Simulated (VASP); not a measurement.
# B2W (P6/mmm) in VASP: relaxation of cell and atoms with r2SCAN

Aim: the relaxation of cell and atoms of B2W with r2SCAN.

Everything below comes from runs of VASP 6.6.1. Logs are shortened: lines on timing, memory, paths and dates and some standing lists are left out, and cuts for length are marked.

**1. The cell of the first run**

Symmetry: P6/mmm, No. 191, hexagonal system. The conventional cell has a = 2.993 Å, b = 2.993 Å, c = 3.383 Å, α = 90.00°, β = 90.00°, γ = 120.00°. B (site symmetry -6m2) has 3 B at 1.73 Å within 2.3 Å. Within 3.2 Å of W (site symmetry 6/mmm) lie 12 B at 2.42 Å and 6 W at 2.99 Å.

**2. Relaxation of cell and atoms, r2SCAN**

Input file POSCAR:

```
B2W
1.0
    2.9934641022      0.0000000000      0.0000000000
   -1.4967320511      2.5924159578      0.0000000000
    0.0000000000      0.0000000000      3.3826561903
B W
2 1
Direct
    0.3333333333      0.6666666667      0.5000000000
    0.6666666667      0.3333333333      0.5000000000
    0.0000000000      0.0000000000      0.0000000000
```

Input file INCAR.step1:

```
SYSTEM = B2W
PREC     = Accurate       ! precision mode
ENCUT    = 600            ! plane-wave cutoff, eV
ISMEAR   = 0              ! smearing method
SIGMA    = 0.1            ! smearing width, eV
LREAL    = .FALSE.        ! projectors in reciprocal space
LASPH    = .TRUE.         ! aspherical terms in the spheres
NELM     = 60             ! most SCF steps
GGA      = PE             ! functional
ALGO     = Normal         ! electronic algorithm
EDIFF    = 1E-4           ! SCF threshold, eV
LWAVE    = .TRUE.         ! write WAVECAR
LCHARG   = .FALSE.        ! write CHGCAR
```

Input file INCAR.step2:

```
SYSTEM = B2W
PREC     = Accurate       ! precision mode
ENCUT    = 600            ! plane-wave cutoff, eV
EDIFF    = 1E-6           ! SCF threshold, eV
ISMEAR   = 0              ! smearing method
SIGMA    = 0.1            ! smearing width, eV
LREAL    = .FALSE.        ! projectors in reciprocal space
LASPH    = .TRUE.         ! aspherical terms in the spheres
NELM     = 60             ! most SCF steps
ALGO     = Normal         ! electronic algorithm
ISIF     = 3              ! what is computed and relaxed
LWAVE    = .FALSE.        ! write WAVECAR
LCHARG   = .FALSE.        ! write CHGCAR
METAGGA  = R2SCAN         ! meta-GGA
LMIXTAU  = .TRUE.       
IBRION   = 2              ! ionic algorithm
NSW      = 100            ! ionic steps
EDIFFG   = -0.005         ! ionic threshold
ISTART   = 1
```

Input file KPOINTS:

```
regular mesh
0
G
  18 18 12
  0 0 0
```

Potentials or basis: VASP PAW PBE potentials, release 64 (B, W_sv).

On the command line:

```bash
cat potpaw_PBE.64/B/POTCAR potpaw_PBE.64/W_sv/POTCAR > POTCAR
cp INCAR.step1 INCAR
mpirun -np 1 vasp_std > vasp.out
cp INCAR.step2 INCAR
mpirun -np 1 vasp_std > vasp.out
```

OUTCAR:

```text
SYSTEM = B2W
   PREC = Accurate
   ENCUT = 600
   EDIFF = 1E-6
   ISMEAR = 0
   LREAL = .FALSE.
   LASPH = .TRUE.
   NELM = 60
   ISIF = 3
   METAGGA = R2SCAN
   IBRION = 2
   NSW = 100
   EDIFFG = -0.005
   ISTART = 1

 ion  position               nearest neighbor table
   1  0.333  0.667  0.500-   2 1.73   2 1.73   2 1.73   3 2.42   3 2.42   3 2.42   3 2.42   3 2.42
                             3 2.42
   2  0.667  0.333  0.500-   1 1.73   1 1.73   1 1.73   3 2.42   3 2.42   3 2.42   3 2.42   3 2.42
                             3 2.42
   3  0.000  0.000  0.000-   1 2.42   2 2.42   1 2.42   2 2.42   1 2.42   1 2.42   2 2.42   2 2.42
                             2 2.42   2 2.42   1 2.42   1 2.42

  LATTYP: Found a hexagonal cell.
 ALAT       =     2.9934641022
 C/A-ratio  =     1.1300139487

  Lattice vectors:

 A1 = (   2.9934641022,   0.0000000000,   0.0000000000)
 A2 = (  -1.4967320511,   2.5924159578,   0.0000000000)
 A3 = (   0.0000000000,   0.0000000000,   3.3826561903)

Analysis of symmetry for initial positions (statically):
=====================================================================
 Subroutine PRICEL returns:
 Original cell was already a primitive cell.

 Routine SETGRP: Setting up the symmetry group for a
 hexagonal supercell.

 Subroutine GETGRP returns: Found 24 space group operations
 (whereof 24 operations were pure point group operations)
 out of a pool of 24 trial point group operations.

The static configuration has the point symmetry D_6h.

Analysis of symmetry for dynamics (positions and initial velocities):
=====================================================================
 Subroutine PRICEL returns:
 Original cell was already a primitive cell.

 Routine SETGRP: Setting up the symmetry group for a
 hexagonal supercell.

 Subroutine GETGRP returns: Found 24 space group operations
 (whereof 24 operations were pure point group operations)
 out of a pool of 24 trial point group operations.

The dynamic configuration has the point symmetry D_6h.

 Subroutine INISYM returns: Found 24 space group operations
 (whereof 24 operations are pure point group operations),
 and found     1 'primitive' translations

----------------------------------------------------------------------------------------

                                     Primitive cell

  volume of cell :      26.2504

  direct lattice vectors                    reciprocal lattice vectors
     2.993464102  0.000000000  0.000000000     0.334061130  0.192870283  0.000000000
    -1.496732051  2.592415958  0.000000000     0.000000000  0.385740566  0.000000000
     0.000000000  0.000000000  3.382656190     0.000000000  0.000000000  0.295625669

  length of vectors
     2.993464102  2.993464102  3.382656190     0.385740566  0.385740566  0.295625669

  position of ions in fractional coordinates (direct lattice)
     0.333333333  0.666666667  0.500000000
     0.666666667  0.333333333  0.500000000
     0.000000000  0.000000000  0.000000000

  ion indices of the primitive-cell ions
   primitive index   ion index
                 1           1
                 2           2
                 3           3

----------------------------------------------------------------------------------------

 KPOINTS: regular mesh

Automatic generation of k-mesh.
 Grid dimensions read from file:
 generate k-points for:   18   18   12

 Generating k-lattice:

  Cartesian coordinates                     Fractional coordinates (reciprocal lattice)
     0.018558952  0.010715016  0.000000000     0.055555556 -0.000000000  0.000000000
     0.000000000  0.021430031  0.000000000     0.000000000  0.055555556  0.000000000
     0.000000000  0.000000000  0.024635472     0.000000000  0.000000000  0.083333333

  Length of vectors
     0.021430031  0.021430031  0.024635472

  Shift w.r.t. Gamma in fractional coordinates (k-lattice)
     0.000000000  0.000000000  0.000000000

 Subroutine IBZKPT returns following result:
 ===========================================

 Found    259 irreducible k-points:

 Following reciprocal coordinates:
            Coordinates               Weight
  0.000000  0.000000  0.000000      1.000000
  0.055556  0.000000  0.000000      6.000000
  0.111111  0.000000  0.000000      6.000000
  0.166667  0.000000  0.000000      6.000000
  0.222222  0.000000  0.000000      6.000000
  0.277778  0.000000  0.000000      6.000000
[... 16 lines left out ...]
  0.333333  0.111111  0.000000     12.000000
  0.388889  0.111111  0.000000     12.000000
 [... further k-points ...]
   k-points           NKPTS =    259   k-points in BZ     NKDIM =    259   number of bands    NBANDS=     14
   number of dos      NEDOS =    301   number of ions     NIONS =      3
   total plane-waves  NPLWV =  16128
   dimension x,y,z NGX =    24 NGY =   24 NGZ =   28
   dimension x,y,z NGXF=    48 NGYF=   48 NGZF=   56
   ions per type =               2   1
   NGX,Y,Z   is equivalent  to a cutoff of  13.33, 13.33, 13.76 a.u.
   NGXF,Y,Z  is equivalent  to a cutoff of  26.66, 26.66, 27.52 a.u.
 SYSTEM =  B2W
   PREC   = accura    normal or accurate (medium, high low for compatibility)
   ISTART =      1    job   : 0-new  1-cont  2-samecut
   ICHARG =      0    charge: 1-file 2-atom 10-const
   ISPIN  =      1    spin polarized calculation?
   LNONCOLLINEAR =      F non collinear calculations
   LSORBIT =      F    spin-orbit coupling
   LASPH  =      T    aspherical Exc in radial PAW
   ENCUT  =  600.0 eV  44.10 Ry    6.64 a.u.   5.98  5.98  6.76*2*pi/ulx,y,z
   NELM   =     60;   NELMIN=  2; NELMDL=  0     # of ELM steps
   EDIFF  = 0.1E-05   stopping-criterion for ELM
   LREAL  =      F    real-space projection
   EDIFFG = -.5E-02   stopping-criterion for IOM
   NSW    =    100    number of steps for IOM
   IBRION =      2    ionic relax: 0-MD 1-quasi-New 2-CG
   NFREE  =      1    steps in history (QN), initial steepest desc. (CG)
   ISIF   =      3    stress and relaxation
   ISYM   =      2    0-nonsym 1-usesym 2-fastsym
   POTIM  = 0.5000    time-step for ionic-motion
   TEBEG  =    0.0;   TEEND  =   0.0 temperature during run
   PSTRESS=    0.0 pullay stress
   NELECT =      20.0000    total number of electrons
   NUPDOWN=      -1.0000    fix difference up-down
   EMIN   =  10.00;   EMAX   =-10.00  energy-range for DOS
   EFERMI =   0.00;   METHOD = LEGACY
   ISMEAR =     0;   SIGMA  =   0.10  broadening in eV -4-tet -1-fermi 0-gaus
   EFERMI_NEDOS =   21; number of points for ismear=-14 and -15
   IALGO  =     38    algorithm
   IMIX   =      4    mixing-type and parameters
     AMIX     =   0.40;   BMIX     =  1.00
     AMIX_MAG =   1.60;   BMIX_MAG =  1.00
  volume/ion in A,a.u.               =       8.75        59.05
  Fermi-wavevector in a.u.,A,eV,Ry     =   1.495223  2.825562 30.418433  2.235692
  Thomas-Fermi vector in A             =   2.607395
   LORBIT       =      0    0 simple, 1 ext, 2 COOP (PROOUT), +10 PAW based schemes
   METAGGA = R2SCAN    functional components
   LHFCALC =     F    Hartree Fock is set to
   AEXX    =    0.0000 exact exchange contribution
   IVDW    =     0    specifies the selected vdW correction
   LEPSILON=     F    determine dielectric tensor
   LRPA    =     F    only Hartree local field effects (RPA)
 conjugate gradient relaxation of ions
 non-spin polarized calculation
 Gauss-broadening in eV      SIGMA  =   0.10
  energy-cutoff  :      600.00
  volume of cell :       26.25
 maximum number of plane-waves:       898
 NGX is ok and might be reduce to    24
   NGX = 11   NGY = 11   NGZ = 13

--------------------------------------- Ionic step        1  -------------------------------------------

 number of electron      19.9999999 magnetization

 Free energy of the ion-electron system (eV)
  ---------------------------------------------------
  ext. energy  EPLUGINS =         0.00000000
  ---------------------------------------------------
  free energy    TOTEN  =       -66.14858407 eV

  energy without entropy =      -66.14117159  energy(sigma->0) =      -66.14487783

------------------------ aborting loop because EDIFF is reached ----------------------------------------

  FORCE on cell =-STRESS in cart. coord.  units (eV):
  Direction    XX          YY          ZZ          XY          YZ          ZX
  --------------------------------------------------------------------------------------
  -------------------------------------------------------------------------------------
  Total        0.3484216      0.3484216     -0.0791000      0.0000000      0.0000000      0.0000000
  in kB       21.2656718     21.2656718     -4.8278139      0.0000000      0.0000000      0.0000000
  external PRESSURE =      12.5678433 kB  Pullay stress =       0.0000000 kB
[... 170 lines left out ...]
  energy  without entropy=      -66.1438927413  energy(sigma->0) =      -66.14734916

--------------------------------------- Ionic step        6  -------------------------------------------

 number of electron      19.9999997 magnetization

 Free energy of the ion-electron system (eV)
  ---------------------------------------------------
  ext. energy  EPLUGINS =         0.00000000
  ---------------------------------------------------
  free energy    TOTEN  =       -66.15081339 eV

  energy without entropy =      -66.14386647  energy(sigma->0) =      -66.14733993

 E-fermi :  12.1341     XC(G=0): -14.7751

 val. band max:       12.1302207941   @ k =   0.3889   0.1111   0.2500
 cond. band min:      12.1377664295   @ k =   0.2778   0.0000   0.5000
 fundamental gap:      0.0075456353
 Fermi energy:        12.1341348723

 k-point     1 :       0.0000    0.0000    0.0000
  band No.  band energies     occupation
      1     -64.9207      2.00000
      2     -28.6321      2.00000
      3     -28.2486      2.00000
      4     -28.2486      2.00000
      5      -4.7132      2.00000
      6       6.1882      2.00000
      7       7.0540      2.00000
      8       7.0540      2.00000
      9       7.4250      2.00000
     10      12.6859      0.00000
     11      12.6859      0.00000
     12      14.6889      0.00000
     13      14.6889      0.00000
     14      16.5473      0.00000
[... 375 lines left out ...]
 k-point    24 :       0.3889    0.1111    0.0000
  band No.  band energies     occupation
      1     -64.8792      2.00000
      2     -28.8247      2.00000
      3     -28.5302      2.00000
      4     -28.4353      2.00000
      5      -0.6352      2.00000
      6       1.3286      2.00000
      7       5.2054      2.00000
      8       5.5691      2.00000
      9       8.2351      2.00000
     10      10.1161      2.00000
     11      13.0928      0.00000
     12      14.9226      0.00000
     13      15.2592      0.00000
     14      18.2637      0.00000

 [... further k-points ...]
[... 5 lines left out ...]
  --------------------------------------------------------------------------------------
  -------------------------------------------------------------------------------------
  Total        0.0108628      0.0108628      0.0078941     -0.0000000     -0.0000000      0.0000000
  in kB        0.6615919      0.6615919      0.4807859     -0.0000000     -0.0000000      0.0000000
  external PRESSURE =       0.6013232 kB  Pullay stress =       0.0000000 kB
[... 18 lines left out ...]
  FREE ENERGIE OF THE ION-ELECTRON SYSTEM (eV)
  ---------------------------------------------------
  free  energy   TOTEN  =       -66.1508133891 eV

  energy  without entropy=      -66.1438664723  energy(sigma->0) =      -66.14733993

 reached required accuracy - stopping structural energy minimisation
```

Run time: 16 min. Hardware: 1 thread of Intel Xeon 8259CL, shared host; peak memory 0.26 GiB.

Results:

* Free energy: -66.1508 eV
* Relaxed volume: 8.77 Å³/atom
* Relaxed cell: a = 3.010 Å, b = 3.010 Å, c = 3.353 Å, α = 90.00°, β = 90.00°, γ = 120.00°
* Space group after relaxing (to 0.1 Å): P6/mmm (No. 191)
* Energy gained by relaxing: 0.7 meV/atom
* Ionic steps: 6
* Pressure after relaxing: 0.1 GPa
* Band gap on the k mesh: zero (bands 10 and 11 overlap by 3.53 eV)

The path:
| step | energy change (eV) | largest force (eV/Å) | pressure (GPa) | volume (Å³) |
| --- | --- | --- | --- | --- |
| 1 | 0.0000 | 0.0000 | 1.26 | 26.25 |
| 2 | -0.0004 | 0.0000 | -2.31 | 26.51 |
| 3 | -0.0011 | 0.0000 | -0.74 | 26.39 |
| 4 | -0.0021 | 0.0000 | -0.24 | 26.34 |
| 5 | -0.0022 | 0.0000 | 0.13 | 26.30 |
| 6 | -0.0022 | 0.0000 | 0.06 | 26.31 |

Final structure:
```cif
data_structure
_symmetry_space_group_name_H-M 'P 1'
_symmetry_Int_Tables_number 1
_cell_length_a 3.0097
_cell_length_b 3.0097
_cell_length_c 3.3534
_cell_angle_alpha 90.000
_cell_angle_beta 90.000
_cell_angle_gamma 120.000
_cell_volume 26.31
loop_
_atom_site_label
_atom_site_type_symbol
_atom_site_fract_x
_atom_site_fract_y
_atom_site_fract_z
_atom_site_occupancy
B1 B 0.33333 0.66667 0.50000 1
B2 B 0.66667 0.33333 0.50000 1
W1 W 0.00000 0.00000 0.00000 1
```

Caveat: the PAW data sets were made with another functional, which shifts forces and pressure a little; spin-orbit coupling is left out, which moves the levels of the heavy elements.
